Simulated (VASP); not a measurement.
# YbSn3 (Pm-3m) in VASP: notebook

YbSn3 is run at these levels: PBEsol; tasks: single point.

Program: VASP 6.6.1. These are calculated values, not measurements. Logs are shortened: lines on timing, memory, paths and dates and some standing lists are left out, and cuts for length are marked.

**1. The cell of the first run**

Symmetry: Pm-3m, No. 221, cubic system. Conventional cell: a = 4.861 Å, b = 4.861 Å, c = 4.861 Å, α = 90.00°, β = 90.00°, γ = 90.00°. Yb (site symmetry m-3m) has 12 Sn at 3.44 Å within 4.5 Å. Sn (site symmetry 4/mmm) has 4 Yb at 3.44 Å and 8 Sn at 3.44 Å within 4.5 Å.

**2. Single point, PBEsol**

Input file INCAR:

```
SYSTEM = YbSn3
  ALGO = Normal
  EDIFF = 1E-6
  ENCUT = 520
  GGA = PS
  ISIF = 2
  ISMEAR = 1
  LASPH = .True.
  LCHARG = .False.
  LREAL = .False.
  LWAVE = .False.
  NBANDS = 41
  NELM = 80
  PREC = Accurate
  SIGMA = 0.05
```

Input file KPOINTS:

```
k-points
0
Gamma
  3 3 3
  0 0 0
```

Input file POSCAR:

```
YbSn3
1.0
    4.8610000000      0.0000000000      0.0000000000
    0.0000000000      4.8610000000      0.0000000000
    0.0000000000      0.0000000000      4.8610000000
Yb Sn
1 3
Direct
    0.0000000000      0.0000000000      0.0000000000
    0.0000000000      0.5000000000      0.5000000000
    0.5000000000      0.0000000000      0.5000000000
    0.5000000000      0.5000000000      0.0000000000
```

Potentials or basis: VASP PAW PBE potentials, release 64 (Yb, Sn_d).

Launch:

```bash
$ cat potpaw_PBE.64/Yb/POTCAR potpaw_PBE.64/Sn_d/POTCAR > POTCAR
$ mpirun -np 1 vasp_std > vasp.out
```

OUTCAR:

```text
SYSTEM = YbSn3
   EDIFF = 1E-6
   ENCUT = 520
   GGA = PS
   ISIF = 2
   ISMEAR = 1
   LASPH = .True.
   LREAL = .False.
   NELM = 80
   PREC = Accurate

 ion  position               nearest neighbor table
   1  0.000  0.000  0.000-   2 3.44   3 3.44   4 3.44   2 3.44   3 3.44   2 3.44   4 3.44   2 3.44
                             3 3.44   4 3.44   3 3.44   4 3.44
   2  0.000  0.500  0.500-   1 3.44   3 3.44   4 3.44   1 3.44   4 3.44   1 3.44   3 3.44   1 3.44
                             3 3.44   4 3.44   4 3.44   3 3.44
   3  0.500  0.000  0.500-   1 3.44   2 3.44   4 3.44   1 3.44   4 3.44   2 3.44   4 3.44   4 3.44
                             1 3.44   2 3.44   1 3.44   2 3.44
   4  0.500  0.500  0.000-   1 3.44   2 3.44   3 3.44   2 3.44   3 3.44   1 3.44   3 3.44   3 3.44
                             1 3.44   2 3.44   2 3.44   1 3.44

  LATTYP: Found a simple cubic cell.
 ALAT       =     4.8610000000

  Lattice vectors:

 A1 = (   4.8610000000,   0.0000000000,   0.0000000000)
 A2 = (   0.0000000000,   4.8610000000,   0.0000000000)
 A3 = (   0.0000000000,   0.0000000000,   4.8610000000)

Analysis of symmetry for initial positions (statically):
=====================================================================
 Subroutine PRICEL returns:
 Original cell was already a primitive cell.

 Routine SETGRP: Setting up the symmetry group for a
 simple cubic supercell.

 Subroutine GETGRP returns: Found 48 space group operations
 (whereof 48 operations were pure point group operations)
 out of a pool of 48 trial point group operations.

The static configuration has the point symmetry O_h .

Analysis of symmetry for dynamics (positions and initial velocities):
=====================================================================
 Subroutine PRICEL returns:
 Original cell was already a primitive cell.

 Routine SETGRP: Setting up the symmetry group for a
 simple cubic supercell.

 Subroutine GETGRP returns: Found 48 space group operations
 (whereof 48 operations were pure point group operations)
 out of a pool of 48 trial point group operations.

The dynamic configuration has the point symmetry O_h .

 Subroutine INISYM returns: Found 48 space group operations
 (whereof 48 operations are pure point group operations),
 and found     1 'primitive' translations

----------------------------------------------------------------------------------------

                                     Primitive cell

  volume of cell :     114.8621

  direct lattice vectors                    reciprocal lattice vectors
     4.861000000  0.000000000  0.000000000     0.205718988  0.000000000  0.000000000
     0.000000000  4.861000000  0.000000000     0.000000000  0.205718988  0.000000000
     0.000000000  0.000000000  4.861000000     0.000000000  0.000000000  0.205718988

  length of vectors
     4.861000000  4.861000000  4.861000000     0.205718988  0.205718988  0.205718988

  position of ions in fractional coordinates (direct lattice)
     0.000000000  0.000000000  0.000000000
     0.000000000  0.500000000  0.500000000
     0.500000000  0.000000000  0.500000000
     0.500000000  0.500000000  0.000000000

  ion indices of the primitive-cell ions
   primitive index   ion index
                 1           1
                 2           2
                 3           3
                 4           4

----------------------------------------------------------------------------------------

 KPOINTS: k-points

Automatic generation of k-mesh.
 Grid dimensions read from file:
 generate k-points for:    3    3    3

 Generating k-lattice:

  Cartesian coordinates                     Fractional coordinates (reciprocal lattice)
     0.068572996  0.000000000  0.000000000     0.333333333  0.000000000  0.000000000
     0.000000000  0.068572996  0.000000000     0.000000000  0.333333333  0.000000000
     0.000000000  0.000000000  0.068572996     0.000000000  0.000000000  0.333333333

  Length of vectors
     0.068572996  0.068572996  0.068572996

  Shift w.r.t. Gamma in fractional coordinates (k-lattice)
     0.000000000  0.000000000  0.000000000

 Subroutine IBZKPT returns following result:
 ===========================================

 Found      4 irreducible k-points:

 Following reciprocal coordinates:
            Coordinates               Weight
  0.000000  0.000000  0.000000      1.000000
  0.333333  0.000000  0.000000      6.000000
  0.333333  0.333333  0.000000     12.000000
  0.333333  0.333333  0.333333      8.000000
   k-points           NKPTS =      4   k-points in BZ     NKDIM =      4   number of bands    NBANDS=     41
   number of dos      NEDOS =    301   number of ions     NIONS =      4
   total plane-waves  NPLWV =  46656
   dimension x,y,z NGX =    36 NGY =   36 NGZ =   36
   dimension x,y,z NGXF=    72 NGYF=   72 NGZF=   72
   ions per type =               1   3
   NGX,Y,Z   is equivalent  to a cutoff of  12.31, 12.31, 12.31 a.u.
   NGXF,Y,Z  is equivalent  to a cutoff of  24.62, 24.62, 24.62 a.u.
 SYSTEM =  YbSn3
   PREC   = accura    normal or accurate (medium, high low for compatibility)
   ISTART =      0    job   : 0-new  1-cont  2-samecut
   ICHARG =      2    charge: 1-file 2-atom 10-const
   ISPIN  =      1    spin polarized calculation?
   LNONCOLLINEAR =      F non collinear calculations
   LSORBIT =      F    spin-orbit coupling
   LASPH  =      T    aspherical Exc in radial PAW
   ENCUT  =  520.0 eV  38.22 Ry    6.18 a.u.   9.04  9.04  9.04*2*pi/ulx,y,z
   NELM   =     80;   NELMIN=  2; NELMDL= -5     # of ELM steps
   EDIFF  = 0.1E-05   stopping-criterion for ELM
   LREAL  =      F    real-space projection
   EDIFFG = 0.1E-04   stopping-criterion for IOM
   NSW    =      0    number of steps for IOM
   IBRION =     -1    ionic relax: 0-MD 1-quasi-New 2-CG
   NFREE  =      0    steps in history (QN), initial steepest desc. (CG)
   ISIF   =      2    stress and relaxation
   ISYM   =      2    0-nonsym 1-usesym 2-fastsym
   POTIM  = 0.5000    time-step for ionic-motion
   TEBEG  =    0.0;   TEEND  =   0.0 temperature during run
   PSTRESS=    0.0 pullay stress
   NELECT =      66.0000    total number of electrons
   NUPDOWN=      -1.0000    fix difference up-down
   EMIN   =  10.00;   EMAX   =-10.00  energy-range for DOS
   EFERMI =   0.00;   METHOD = LEGACY
   ISMEAR =     1;   SIGMA  =   0.05  broadening in eV -4-tet -1-fermi 0-gaus
   EFERMI_NEDOS =   21; number of points for ismear=-14 and -15
   IALGO  =     38    algorithm
   IMIX   =      4    mixing-type and parameters
     AMIX     =   0.40;   BMIX     =  1.00
     AMIX_MAG =   1.60;   BMIX_MAG =  1.00
  volume/ion in A,a.u.               =      28.72       193.78
  Fermi-wavevector in a.u.,A,eV,Ry     =   1.361018  2.571951 25.203022  1.852370
  Thomas-Fermi vector in A             =   2.487630
   LORBIT       =      0    0 simple, 1 ext, 2 COOP (PROOUT), +10 PAW based schemes
   GGA     = PS    functional components
   LHFCALC =     F    Hartree Fock is set to
   AEXX    =    0.0000 exact exchange contribution
   IVDW    =     0    specifies the selected vdW correction
   LEPSILON=     F    determine dielectric tensor
   LRPA    =     F    only Hartree local field effects (RPA)
 non-spin polarized calculation
 Methfessel and Paxton  Order N= 1 SIGMA  =   0.05
  energy-cutoff  :      520.00
  volume of cell :      114.86
 maximum number of plane-waves:      3109
   NGX = 19   NGY = 19   NGZ = 19

 number of electron      66.0000032 magnetization

 Free energy of the ion-electron system (eV)
  ---------------------------------------------------
  ext. energy  EPLUGINS =         0.00000000
  ---------------------------------------------------
  free energy    TOTEN  =       -18.48677192 eV

  energy without entropy =      -18.48545860  energy(sigma->0) =      -18.48633415

 E-fermi :   6.3800     XC(G=0): -10.3291

 val. band max:        5.7989400695   @ k =   0.3333   0.3333   0.0000
 cond. band min:       6.4096213876   @ k =   0.3333   0.0000   0.0000
 fundamental gap:      0.6106813181
 Fermi energy:         6.3799913482

 k-point     1 :       0.0000    0.0000    0.0000
  band No.  band energies     occupation
      1     -45.6194      2.00000
      2     -17.9464      2.00000
      3     -17.9464      2.00000
      4     -17.9464      2.00000
      5     -15.3658      2.00000
      6     -15.3632      2.00000
[... 33 lines left out ...]
     40       8.8606      0.00000
     41       8.8606      0.00000

 k-point     2 :       0.3333    0.0000    0.0000
  band No.  band energies     occupation
      1     -45.6194      2.00000
      2     -17.9589      2.00000
      3     -17.9491      2.00000
      4     -17.9491      2.00000
      5     -15.3590      2.00000
      6     -15.3376      2.00000
[... 33 lines left out ...]
     40       9.3234      0.00000
     41      10.1351      0.00000

 k-point     3 :       0.3333    0.3333    0.0000
  band No.  band energies     occupation
      1     -45.6193      2.00000
      2     -17.9588      2.00000
      3     -17.9563      2.00000
      4     -17.9515      2.00000
      5     -15.3275      2.00000
      6     -15.3232      2.00000
[... 33 lines left out ...]
     40      10.3027      0.00000
     41      10.5724      0.00000

 k-point     4 :       0.3333    0.3333    0.3333
  band No.  band energies     occupation
      1     -45.6193      2.00000
      2     -17.9585      2.00000
      3     -17.9547      2.00000
      4     -17.9547      2.00000
      5     -15.3337      2.00000
      6     -15.3107      2.00000
[... 33 lines left out ...]
     40      10.3477      0.00000
     41      10.3480      0.00000

------------------------ aborting loop because EDIFF is reached ----------------------------------------

  FORCE on cell =-STRESS in cart. coord.  units (eV):
  Direction    XX          YY          ZZ          XY          YZ          ZX
  --------------------------------------------------------------------------------------
  -------------------------------------------------------------------------------------
  Total       -5.0545985     -5.0545985     -5.0545985     -0.0000000     -0.0000000      0.0000000
  in kB      -70.5050760    -70.5050760    -70.5050760     -0.0000000     -0.0000000      0.0000000
  external PRESSURE =     -70.5050760 kB  Pullay stress =       0.0000000 kB

 VOLUME and BASIS-vectors are now :
 -----------------------------------------------------------------------------
  energy-cutoff  :      520.00
  volume of cell :      114.86
      direct lattice vectors                 reciprocal lattice vectors
     4.861000000  0.000000000  0.000000000     0.205718988  0.000000000  0.000000000
     0.000000000  4.861000000  0.000000000     0.000000000  0.205718988  0.000000000
     0.000000000  0.000000000  4.861000000     0.000000000  0.000000000  0.205718988

 POSITION                                       TOTAL-FORCE (eV/Angst)
 -----------------------------------------------------------------------------------
      0.00000      0.00000      0.00000         0.000000      0.000000      0.000000
      0.00000      2.43050      2.43050         0.000000      0.000000      0.000000
      2.43050      0.00000      2.43050         0.000000      0.000000      0.000000
      2.43050      2.43050      0.00000         0.000000      0.000000      0.000000
 -----------------------------------------------------------------------------------
    total drift:                                0.000000      0.000000      0.000000

  FREE ENERGIE OF THE ION-ELECTRON SYSTEM (eV)
  ---------------------------------------------------
  free  energy   TOTEN  =       -18.4867719227 eV

  energy  without entropy=      -18.4854585967  energy(sigma->0) =      -18.48633415
```

Wall time 52 s (1 thread of Intel Xeon Platinum 8488C (Sapphire Rapids), shared host); peak memory 0.21 GiB.

What came out:

```yaml
Free_energy: -18.4868 eV
Pressure: -7.1 GPa
Band_gap_on_the_k_mesh: zero (band 33 reaches 7.10 eV, above the bottom of band 34 at 6.41 eV)
```

Caveat: the k points lie up to 0.43 Å⁻¹ apart; the PAW data sets were made with another functional, which shifts forces and pressure a little; spin-orbit coupling is left out, which moves the levels of the heavy elements; without U or exact exchange the f levels are misplaced, which can shift volumes.

**3. Single point, PBEsol**

Input file INCAR:

```
SYSTEM = YbSn3
  PREC = Accurate
  ENCUT = 520
  EDIFF = 1E-7
  ISMEAR = 1
  SIGMA = 0.05
  LREAL = .False.
  LASPH = .True.
  NELM = 60
  ALGO = Normal
  ISIF = 2
  LWAVE = .False.
  LCHARG = .True.
  GGA = PS
  LELF = .True.
  LVHAR = .True.
  NBANDS = 41
```

Input file KPOINTS:

```
Automatic mesh
0
Gamma
  5 5 5
  0 0 0
```

POSCAR is that of step 2.

Potentials or basis: VASP PAW PBE potentials, release 64 (Yb, Sn_d).

Launch:

```bash
$ cat potpaw_PBE.64/Yb/POTCAR potpaw_PBE.64/Sn_d/POTCAR > POTCAR
$ mpirun -np 1 vasp_std > vasp.out
```

Wall time 2.1 min (1 thread of Intel Xeon Platinum 8488C (Sapphire Rapids), shared host); peak memory 0.22 GiB.

It converged, with:

```
Free energy            : -18.2075 eV
Pressure               : -6.6 GPa
Band gap on the k mesh : zero (band 33 reaches 7.09 eV, above the bottom of band 34 at 5.84 eV)
```

Levels at points of the mesh, in eV from the Fermi level:
```
           k point  band 31  band 32  band 33  band 34  band 35  band 36
(0.00, 0.00, 0.00)    -0.37    -0.37     1.14     2.16     2.16     2.16
```

Caveat: the PAW data sets were made with another functional, which shifts forces and pressure a little; spin-orbit coupling is left out, which moves the levels of the heavy elements; without U or exact exchange the f levels are misplaced, which can shift volumes. Spin polarisation is off, so any magnetic state and its effect on volume and gap are missing.

**4. Single point, PBEsol**

Input file INCAR:

```
SYSTEM = YbSn3
  ALGO = Normal
  EDIFF = 1E-6
  ENCUT = 520
  GGA = PS
  ISIF = 2
  ISMEAR = 1
  LASPH = .TRUE.
  LCHARG = .FALSE.
  LREAL = .FALSE.
  LWAVE = .FALSE.
  NBANDS = 41
  NELM = 100
  PREC = Accurate
  SIGMA = 0.05
```

Input file KPOINTS:

```
k-points
0
G
  6 6 6
  0 0 0
```

POSCAR is that of step 3.

Launch:

```bash
$ cat potpaw_PBE.64/Yb/POTCAR potpaw_PBE.64/Sn_d/POTCAR > POTCAR
$ mpirun -np 1 vasp_std > vasp.out
```

Run time: 2.8 min. Hardware: 1 thread of Intel Xeon Platinum 8488C (Sapphire Rapids), shared host; peak memory 0.25 GiB.

The run converged. Its results:

```
Free energy            : -18.3334 eV
Pressure               : -6.2 GPa
Band gap on the k mesh : zero (band 33 reaches 7.09 eV, above the bottom of band 34 at 5.78 eV)
```

Levels at points of the mesh, in eV from the Fermi level:
| k point | band 31 | band 32 | band 33 | band 34 | band 35 | band 36 |
| --- | --- | --- | --- | --- | --- | --- |
| (0.00, 0.00, 0.00) | -0.32 | -0.32 | 1.15 | 2.17 | 2.17 | 2.17 |
| (0.50, 0.00, 0.00) | -0.35 | -0.32 | -0.22 | 0.19 | 0.19 | 0.92 |
| (0.50, 0.50, 0.00) | -0.36 | -0.36 | -0.35 | 0.34 | 0.76 | 0.76 |
| (0.50, 0.50, 0.50) | -0.36 | -0.36 | -0.34 | 0.31 | 4.11 | 4.11 |

Caveat: the PAW data sets were made with another functional, which shifts forces and pressure a little; spin-orbit coupling is left out, which moves the levels of the heavy elements; without U or exact exchange the f levels are misplaced, which can shift volumes.

**5. Overview**

| k mesh | gap on the mesh (eV) | pressure (GPa) |
| --- | --- | --- |
| 3 × 3 × 3 | none | -7.1 |
| 5 × 5 × 5 | none | -6.6 |
| 6 × 6 × 6 | none | -6.2 |

Alike in all rows: task single point; level PBEsol; potentials or basis VASP PAW PBE potentials, release 64 (Yb, Sn_d); no spin polarisation; cell as given; cutoff (eV) 520; smearing methfessel-paxton 0.05 eV.

Caveats: some runs use coarse meshes; the PAW data sets were made with another functional, which shifts forces and pressure a little; spin-orbit coupling is left out, which moves the levels of the heavy elements; without U or exact exchange the f levels are misplaced, which can shift volumes.

Total energies depend on the potentials used, so only differences within one code and one set of settings carry meaning.
